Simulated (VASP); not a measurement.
# Sr4Mg2Cl in VASP: a series of runs

The runs below take Sr4Mg2Cl through single point, with PBE+D3(BJ).

All numbers are computed with VASP 6.6.1; they aren't measurements. Logs are shortened: lines on timing, memory, paths and dates and some standing lists are left out, and cuts for length are marked.

**1. The cell of the first run**

The cell holds a slab with vacuum, 7 atoms: a = 5.853 Å, b = 7.704 Å, c = 19.877 Å, α = 90.00°, β = 90.00°, γ = 112.33°.

**2. Single point, PBE+D3(BJ)**

The input, INCAR:

```
SYSTEM = Sr4Mg2Cl
PREC = Accurate
ENCUT = 520
EDIFF = 1E-6
ISMEAR = 0
SIGMA = 0.1
LREAL = .False.
LASPH = .True.
NELM = 120
ALGO = Normal
ISIF = 2
LWAVE = .False.
LCHARG = .False.
LDIPOL = .True.
IDIPOL = 3
DIPOL = 0.5 0.5 0.299
GGA = PE
IVDW = 12
NBANDS = 34
GGA_COMPAT = .False.
NELMDL = -8
```

The input, KPOINTS:

```
regular mesh
0
Gamma
  5 4 1
  0 0 0
```

The input, POSCAR:

```
Sr4Mg2Cl
1.0
    5.8527442779      0.0000000000      0.0000000000
   -2.9263721389      7.1261032993      0.0000000000
    0.0000000000      0.0000000000     19.8768376566
Sr Mg Cl
4 2 1
Direct
    0.6433124872      0.2864923775      0.2012392549
    0.3568201097      0.7135076225      0.2012392549
    0.1451680504      0.2903506050      0.3459724215
    0.8549707670      0.7096494161      0.3459724153
    0.0000662984      0.0000000000      0.2012392549
    0.5000755303      0.0000001759      0.3390821908
    0.8118347170      0.4570172716      0.4566540117
```

Potentials or basis: VASP PAW PBE potentials, release 64 (Sr_sv, Mg, Cl).

On the command line:

```
$ cat potpaw_PBE.64/Sr_sv/POTCAR potpaw_PBE.64/Mg/POTCAR potpaw_PBE.64/Cl/POTCAR > POTCAR
$ mpirun -np 1 vasp_std > vasp.out
```

OUTCAR:

```text
SYSTEM = Sr4Mg2Cl
   PREC = Accurate
   ENCUT = 520
   EDIFF = 1E-6
   ISMEAR = 0
   LREAL = .False.
   LASPH = .True.
   NELM = 120
   ISIF = 2
   GGA = PE
   IVDW = 12
   NELMDL = -8
 IVDW          = 12

 ion  position               nearest neighbor table
   1  0.643  0.286  0.201-   6 3.42   5 3.57   5 3.57   2 4.08   3 4.10   3 4.10   4 4.17   2 4.22
                             2 4.22
   2  0.357  0.714  0.201-   6 3.42   5 3.57   5 3.57   1 4.08   4 4.10   4 4.10   3 4.17   1 4.22
                             1 4.22
   3  0.145  0.290  0.346-   7 3.49   5 3.54   6 3.59   6 3.59   1 4.10   1 4.10   4 4.14   2 4.17
                             4 4.18   4 4.18
   4  0.855  0.710  0.346-   7 2.88   5 3.54   6 3.59   6 3.59   2 4.10   2 4.10   3 4.14   1 4.17
                             3 4.18   3 4.18
   5  0.000  0.000  0.201-   4 3.54   3 3.54   1 3.57   2 3.57   2 3.57   1 3.57
   6  0.500  0.000  0.339-   1 3.42   2 3.42   3 3.59   4 3.59   4 3.59   3 3.59
   7  0.812  0.457  0.457-   4 2.88   3 3.49

  LATTYP: Found a base centered orthorhombic cell.
 ALAT       =     5.8527442779
 B/A-ratio  =     2.4351322938
 C/A-ratio  =     3.3961568647

  Lattice vectors:

 A1 = (   2.9263721389,  -7.1261032993,   0.0000000000)
 A2 = (   2.9263721390,   7.1261032993,   0.0000000000)
 A3 = (   0.0000000000,   0.0000000000,  19.8768376566)

Analysis of symmetry for initial positions (statically):
=====================================================================
 Subroutine PRICEL returns:
 Original cell was already a primitive cell.

 Routine SETGRP: Setting up the symmetry group for a
 base centered orthorhombic supercell.

 Subroutine GETGRP returns: Found  1 space group operations
 (whereof  1 operations were pure point group operations)
 out of a pool of  8 trial point group operations.

The static configuration has the point symmetry C_1 .

Analysis of symmetry for dynamics (positions and initial velocities):
=====================================================================
 Subroutine PRICEL returns:
 Original cell was already a primitive cell.

 Routine SETGRP: Setting up the symmetry group for a
 base centered orthorhombic supercell.

 Subroutine GETGRP returns: Found  1 space group operations
 (whereof  1 operations were pure point group operations)
 out of a pool of  8 trial point group operations.

The dynamic configuration has the point symmetry C_1 .

 Subroutine INISYM returns: Found  1 space group operations
 (whereof  1 operations are pure point group operations),
 and found     1 'primitive' translations

----------------------------------------------------------------------------------------

                                     Primitive cell

  volume of cell :     829.0084

  direct lattice vectors                    reciprocal lattice vectors
     5.852744278  0.000000000  0.000000000     0.170860019  0.070164574  0.000000000
    -2.926372139  7.126103299  0.000000000     0.000000000  0.140329147  0.000000000
     0.000000000  0.000000000 19.876837657     0.000000000  0.000000000  0.050309814

  length of vectors
     5.852744278  7.703570739 19.876837657     0.184705749  0.140329147  0.050309814

  position of ions in fractional coordinates (direct lattice)
     0.643312487  0.286492377  0.201239255
     0.356820110  0.713507623  0.201239255
     0.145168050  0.290350605  0.345972422
     0.854970767  0.709649416  0.345972415
     0.000066298  0.000000000  0.201239255
     0.500075530  0.000000176  0.339082191
     0.811834717  0.457017272  0.456654012

  ion indices of the primitive-cell ions
   primitive index   ion index
                 1           1
                 2           2
                 3           3
                 4           4
                 5           5
                 6           6
                 7           7

----------------------------------------------------------------------------------------

 KPOINTS: regular mesh

[... 28 lines left out ...]
|                                                                             |
|        The reciprocal lattice is base centered orthorhombic,                |
|        whereas your k-lattice is simple monoclinic.                         |
|                                                                             |
|     Results are often still useful ...                                      |
|                                                                             |
 -----------------------------------------------------------------------------

 WARNING: IBZKPT: internal override: KBLOWUP is changed to .FALSE.
      ... skipping the blow-up phase ...

 Subroutine IBZKPT returns following result:
 ===========================================

 Found     11 irreducible k-points:

 Following reciprocal coordinates:
            Coordinates               Weight
  0.000000  0.000000  0.000000      1.000000
  0.200000  0.000000  0.000000      2.000000
  0.400000 -0.000000  0.000000      2.000000
  0.000000  0.250000  0.000000      2.000000
  0.200000  0.250000  0.000000      2.000000
  0.400000  0.250000  0.000000      2.000000
 -0.400000  0.250000  0.000000      2.000000
 -0.200000  0.250000  0.000000      2.000000
  0.000000  0.500000  0.000000      1.000000
  0.200000  0.500000  0.000000      2.000000
  0.400000  0.500000  0.000000      2.000000
   k-points           NKPTS =     11   k-points in BZ     NKDIM =     11   number of bands    NBANDS=     34
   number of dos      NEDOS =    301   number of ions     NIONS =      7
   total plane-waves  NPLWV = 432000
   dimension x,y,z NGX =    48 NGY =   60 NGZ =  150
   dimension x,y,z NGXF=    96 NGYF=  120 NGZF=  300
   ions per type =               4   2   1
   NGX,Y,Z   is equivalent  to a cutoff of  13.63, 12.95, 12.55 a.u.
   NGXF,Y,Z  is equivalent  to a cutoff of  27.27, 25.90, 25.09 a.u.
 SYSTEM =  Sr4Mg2Cl
   PREC   = accura    normal or accurate (medium, high low for compatibility)
   ISTART =      0    job   : 0-new  1-cont  2-samecut
   ICHARG =      2    charge: 1-file 2-atom 10-const
   ISPIN  =      1    spin polarized calculation?
   LNONCOLLINEAR =      F non collinear calculations
   LSORBIT =      F    spin-orbit coupling
   LASPH  =      T    aspherical Exc in radial PAW
   ENCUT  =  520.0 eV  38.22 Ry    6.18 a.u.  10.88 14.32 36.96*2*pi/ulx,y,z
   NELM   =    120;   NELMIN=  2; NELMDL= -8     # of ELM steps
   EDIFF  = 0.1E-05   stopping-criterion for ELM
   LREAL  =      F    real-space projection
   EDIFFG = 0.1E-04   stopping-criterion for IOM
   NSW    =      0    number of steps for IOM
   IBRION =     -1    ionic relax: 0-MD 1-quasi-New 2-CG
   NFREE  =      0    steps in history (QN), initial steepest desc. (CG)
   ISIF   =      2    stress and relaxation
   ISYM   =      2    0-nonsym 1-usesym 2-fastsym
   POTIM  = 0.5000    time-step for ionic-motion
   TEBEG  =    0.0;   TEEND  =   0.0 temperature during run
   PSTRESS=    0.0 pullay stress
   NELECT =      51.0000    total number of electrons
   NUPDOWN=      -1.0000    fix difference up-down
   EMIN   =  10.00;   EMAX   =-10.00  energy-range for DOS
   EFERMI =   0.00;   METHOD = LEGACY
   ISMEAR =     0;   SIGMA  =   0.10  broadening in eV -4-tet -1-fermi 0-gaus
   EFERMI_NEDOS =   21; number of points for ismear=-14 and -15
   IALGO  =     38    algorithm
   IMIX   =      4    mixing-type and parameters
     AMIX     =   0.40;   BMIX     =  1.00
     AMIX_MAG =   1.60;   BMIX_MAG =  1.00
  volume/ion in A,a.u.               =     118.43       799.20
  Fermi-wavevector in a.u.,A,eV,Ry     =   0.646267  1.221267  5.682621  0.417661
  Thomas-Fermi vector in A             =   1.714194
   LORBIT       =      0    0 simple, 1 ext, 2 COOP (PROOUT), +10 PAW based schemes
   GGA     = PE    functional components
   LHFCALC =     F    Hartree Fock is set to
   AEXX    =    0.0000 exact exchange contribution
   IVDW    =    12    specifies the selected vdW correction
   LEPSILON=     F    determine dielectric tensor
   LRPA    =     F    only Hartree local field effects (RPA)
 non-spin polarized calculation
 Gauss-broadening in eV      SIGMA  =   0.10
  energy-cutoff  :      520.00
  volume of cell :      829.01
 maximum number of plane-waves:     22355
 NGX is ok and might be reduce to    48
   NGX = 21   NGY = 29   NGZ = 73

 number of electron      50.9999999 magnetization

 dipolmoment           0.000000      0.000000      0.397983 electrons x Angstroem

 Free energy of the ion-electron system (eV)
  ---------------------------------------------------
  ext. energy  EPLUGINS =         0.00000000
  ---------------------------------------------------
  free energy    TOTEN  =       -12.48947949 eV

  energy without entropy =      -12.45882174  energy(sigma->0) =      -12.47415061

 E-fermi :  -1.5732     XC(G=0):  -3.3068

 val. band max:       -1.5990188617   @ k =   0.2000   0.0000   0.0000
 cond. band min:      -1.5628830833   @ k =   0.0000   0.0000   0.0000
 fundamental gap:      0.0361357784
 Fermi energy:        -1.5732026599

 k-point     1 :       0.0000    0.0000    0.0000
  band No.  band energies     occupation
      1     -38.2811      2.00000
      2     -38.2323      2.00000
      3     -38.2214      2.00000
      4     -37.8189      2.00000
      5     -20.3373      2.00000
      6     -20.2959      2.00000
[... 396 lines left out ...]
     33       0.1529      0.00000
     34       0.2517      0.00000

------------------------ aborting loop because EDIFF is reached ----------------------------------------

 vacuum level on the upper side and lower side of the slab       (xc-potential included)         0.739        -0.967

 Edisp (eV)   -0.92453

 E8    (eV) :    -0.4898

  FORCE on cell =-STRESS in cart. coord.  units (eV):
  Direction    XX          YY          ZZ          XY          YZ          ZX
  --------------------------------------------------------------------------------------
  -------------------------------------------------------------------------------------
  Total      -1.05973    -0.44652    -1.17095     0.63059    -0.11514     0.27339
  in kB      -2.04808    -0.86296    -2.26304     1.21871    -0.22253     0.52837
  external pressure =       -1.72 kB  Pullay stress =        0.00 kB

 VOLUME and BASIS-vectors are now :
 -----------------------------------------------------------------------------
  energy-cutoff  :      520.00
  volume of cell :      829.01
      direct lattice vectors                 reciprocal lattice vectors
     5.852744278  0.000000000  0.000000000     0.170860019  0.070164574  0.000000000
    -2.926372139  7.126103299  0.000000000     0.000000000  0.140329147  0.000000000
     0.000000000  0.000000000 19.876837657     0.000000000  0.000000000  0.050309814

 POSITION                                       TOTAL-FORCE (eV/Angst)
 -----------------------------------------------------------------------------------
      2.92676      2.04157      4.00000        -0.011703      0.141398     -0.261382
      0.00039      5.08453      4.00000         0.018811     -0.131783     -0.155394
     -0.00004      2.06907      6.87684        -0.265092      0.374648      0.590396
      2.92723      5.05704      6.87684         0.134566     -0.397916      0.582594
      0.00039      0.00000      4.00000        -0.006806      0.056409      0.203494
      2.92681      0.00000      6.73988         0.005091     -0.072297     -0.147631
      3.41406      3.25675      9.07684         0.125133      0.029542     -0.812076
 -----------------------------------------------------------------------------------
    total drift:                                0.000085      0.000110     -0.000227

  FREE ENERGIE OF THE ION-ELECTRON SYSTEM (eV)
  ---------------------------------------------------
  free  energy   TOTEN  =       -13.4140096548 eV

  energy  without entropy=      -13.3833518988  energy(sigma->0) =      -13.39868078

 vacuum level on the upper side and lower side of the slab         2.702         0.938
```

It took 21 min on 1 thread of Intel Xeon 8259CL, shared host; peak memory 0.98 GiB.

What came out:

```yaml
Free_energy: -13.4140 eV
Largest_force: 0.822 eV/Å
Band_gap_on_the_k_mesh: zero (an odd number of electrons rules out a gap without spin polarisation)
Dispersion_energy_per_atom: -0.132 eV
```

Forces on the atoms (eV/Å):
```
Sr  -0.012  0.141 -0.261
Sr   0.019 -0.132 -0.155
Sr  -0.265  0.375  0.590
Sr   0.135 -0.398  0.583
Mg  -0.007  0.056  0.203
Mg   0.005 -0.072 -0.148
Cl   0.125  0.030 -0.812
```

Levels at points of the mesh, in eV from the Fermi level:
| k point | band 21 | band 22 | band 23 | band 24 | band 25 | band 26 | band 27 | band 28 | band 29 | band 30 |
| --- | --- | --- | --- | --- | --- | --- | --- | --- | --- | --- |
| (0.00, 0.00, 0.00) | -3.20 | -2.22 | -0.87 | -0.73 | -0.23 | 0.01 | 0.20 | 0.44 | 0.82 | 0.91 |
| (0.00, 0.50, 0.00) | -3.16 | -2.22 | -1.95 | -0.57 | -0.27 | -0.08 | 0.22 | 0.66 | 0.70 | 0.88 |

Caveat: an odd number of electrons without spin polarisation forces a metal; a magnetic or distorted state may lie lower.

**3. Single point, PBE+D3(BJ)**

The input, INCAR:

```
  PREC = Accurate
  ENCUT = 520
  EDIFF = 1E-6
  ISMEAR = 0
  SIGMA = 0.1
  LREAL = False
  LASPH = True
  NELM = 120
  ALGO = Normal
  ISIF = 2
  LWAVE = False
  LCHARG = False
  LDIPOL = True
  IDIPOL = 3
  DIPOL = 0.5 0.5 0.299
  GGA = PE
  IVDW = 12
  NBANDS = 34
  GGA_COMPAT = False
  NELMDL = -8
```

The input, KPOINTS:

```
regular mesh
0
Gamma
  5 4 1
```

POSCAR: that of step 2 with these lines changed.

```diff
@@ -14,2 +14,2 @@
     0.5000755303      0.0000001759      0.3390821908
-    0.8118347170      0.4570172716      0.4566540117
+    0.4785013837      1.1236839383      0.4566540117
```

Potentials or basis: VASP PAW PBE potentials, release 64 (Sr_sv, Mg, Cl).

On the command line:

```
$ cat potpaw_PBE.64/Sr_sv/POTCAR potpaw_PBE.64/Mg/POTCAR potpaw_PBE.64/Cl/POTCAR > POTCAR
$ mpirun -np 1 vasp_std > vasp.out
```

It took 20 min on 1 thread of Intel Xeon 8259CL, shared host; peak memory 0.98 GiB.

Results (log left out):

| Quantity | Value |
| --- | --- |
| Free energy | -13.2135 eV |
| Largest force | 0.758 eV/Å |
| Band gap on the k mesh | zero (an odd number of electrons rules out a gap without spin polarisation) |
| Dispersion energy per atom | -0.133 eV |

Forces in eV/Å, atoms in the order of the input:
```
Sr  -0.007  0.135 -0.270
Sr  -0.006 -0.093 -0.068
Sr   0.261 -0.086  0.385
Sr   0.026 -0.051  0.062
Mg   0.030  0.022  0.239
Mg  -0.102  0.036  0.381
Cl  -0.202  0.038 -0.730
```

Levels at points of the mesh, in eV from the Fermi level:
```tsv
k point	band 23	band 24	band 25	band 26	band 27	band 28	band 29	band 30
(0.00, 0.00, 0.00)	-0.83	-0.74	-0.13	0.02	0.24	0.58	0.82	1.03
(0.00, 0.50, 0.00)	-1.49	-0.68	-0.20	-0.10	0.44	0.71	0.81	0.95
```

Caveat: an odd number of electrons without spin polarisation forces a metal; a magnetic or distorted state may lie lower.

**4. Single point, PBE+D3(BJ)**

The input, INCAR:

```
PREC = Accurate
ENCUT = 520
EDIFF = 1E-6
ISMEAR = 0
SIGMA = 0.1
LREAL = False
LASPH = True
NELM = 120
ALGO = Normal
ISIF = 2
LWAVE = False
LCHARG = False
LDIPOL = True
IDIPOL = 3
DIPOL = 0.5 0.5 0.299
GGA = PE
IVDW = 12
NBANDS = 34
GGA_COMPAT = False
NELMDL = -8
```

The input, KPOINTS:

```
Automatic mesh
0
Gamma
  5 4 1
```

POSCAR: that of step 3 with these lines changed.

```diff
@@ -14,2 +14,2 @@
     0.5000755303      0.0000001759      0.3390821908
-    0.4785013837      1.1236839383      0.4566540117
+    0.8118347170      0.7903506050      0.4566540117
```

On the command line:

```
$ cat potpaw_PBE.64/Sr_sv/POTCAR potpaw_PBE.64/Mg/POTCAR potpaw_PBE.64/Cl/POTCAR > POTCAR
$ mpirun -np 1 vasp_std > vasp.out
```

Run time: 22 min. Hardware: 1 thread of Intel Xeon 8259CL, shared host; peak memory 1 GiB.

Results (log left out):

- Free energy: -12.6082 eV
- Largest force: 3.884 eV/Å
- Band gap on the k mesh: zero (an odd number of electrons rules out a gap without spin polarisation)
- Dispersion energy per atom: -0.132 eV

Forces on the atoms (eV/Å):
```
Sr   0.007  0.055 -0.107
Sr   0.009 -0.130 -0.247
Sr   0.019 -0.052  0.207
Sr   0.785 -1.051 -3.559
Mg  -0.028  0.046  0.184
Mg   0.077  0.037 -0.101
Cl  -0.869  1.096  3.623
```

Levels at points of the mesh, in eV from the Fermi level:
| k point | band 24 | band 25 | band 26 | band 27 | band 28 | band 29 |
| --- | --- | --- | --- | --- | --- | --- |
| (0.00, 0.00, 0.00) | -0.65 | -0.13 | -0.04 | 0.27 | 0.50 | 0.89 |
| (0.00, 0.50, 0.00) | -0.74 | -0.19 | 0.00 | 0.31 | 0.78 | 0.89 |

Caveat: an odd number of electrons without spin polarisation forces a metal; a magnetic or distorted state may lie lower.

[end of part 1 of 2]
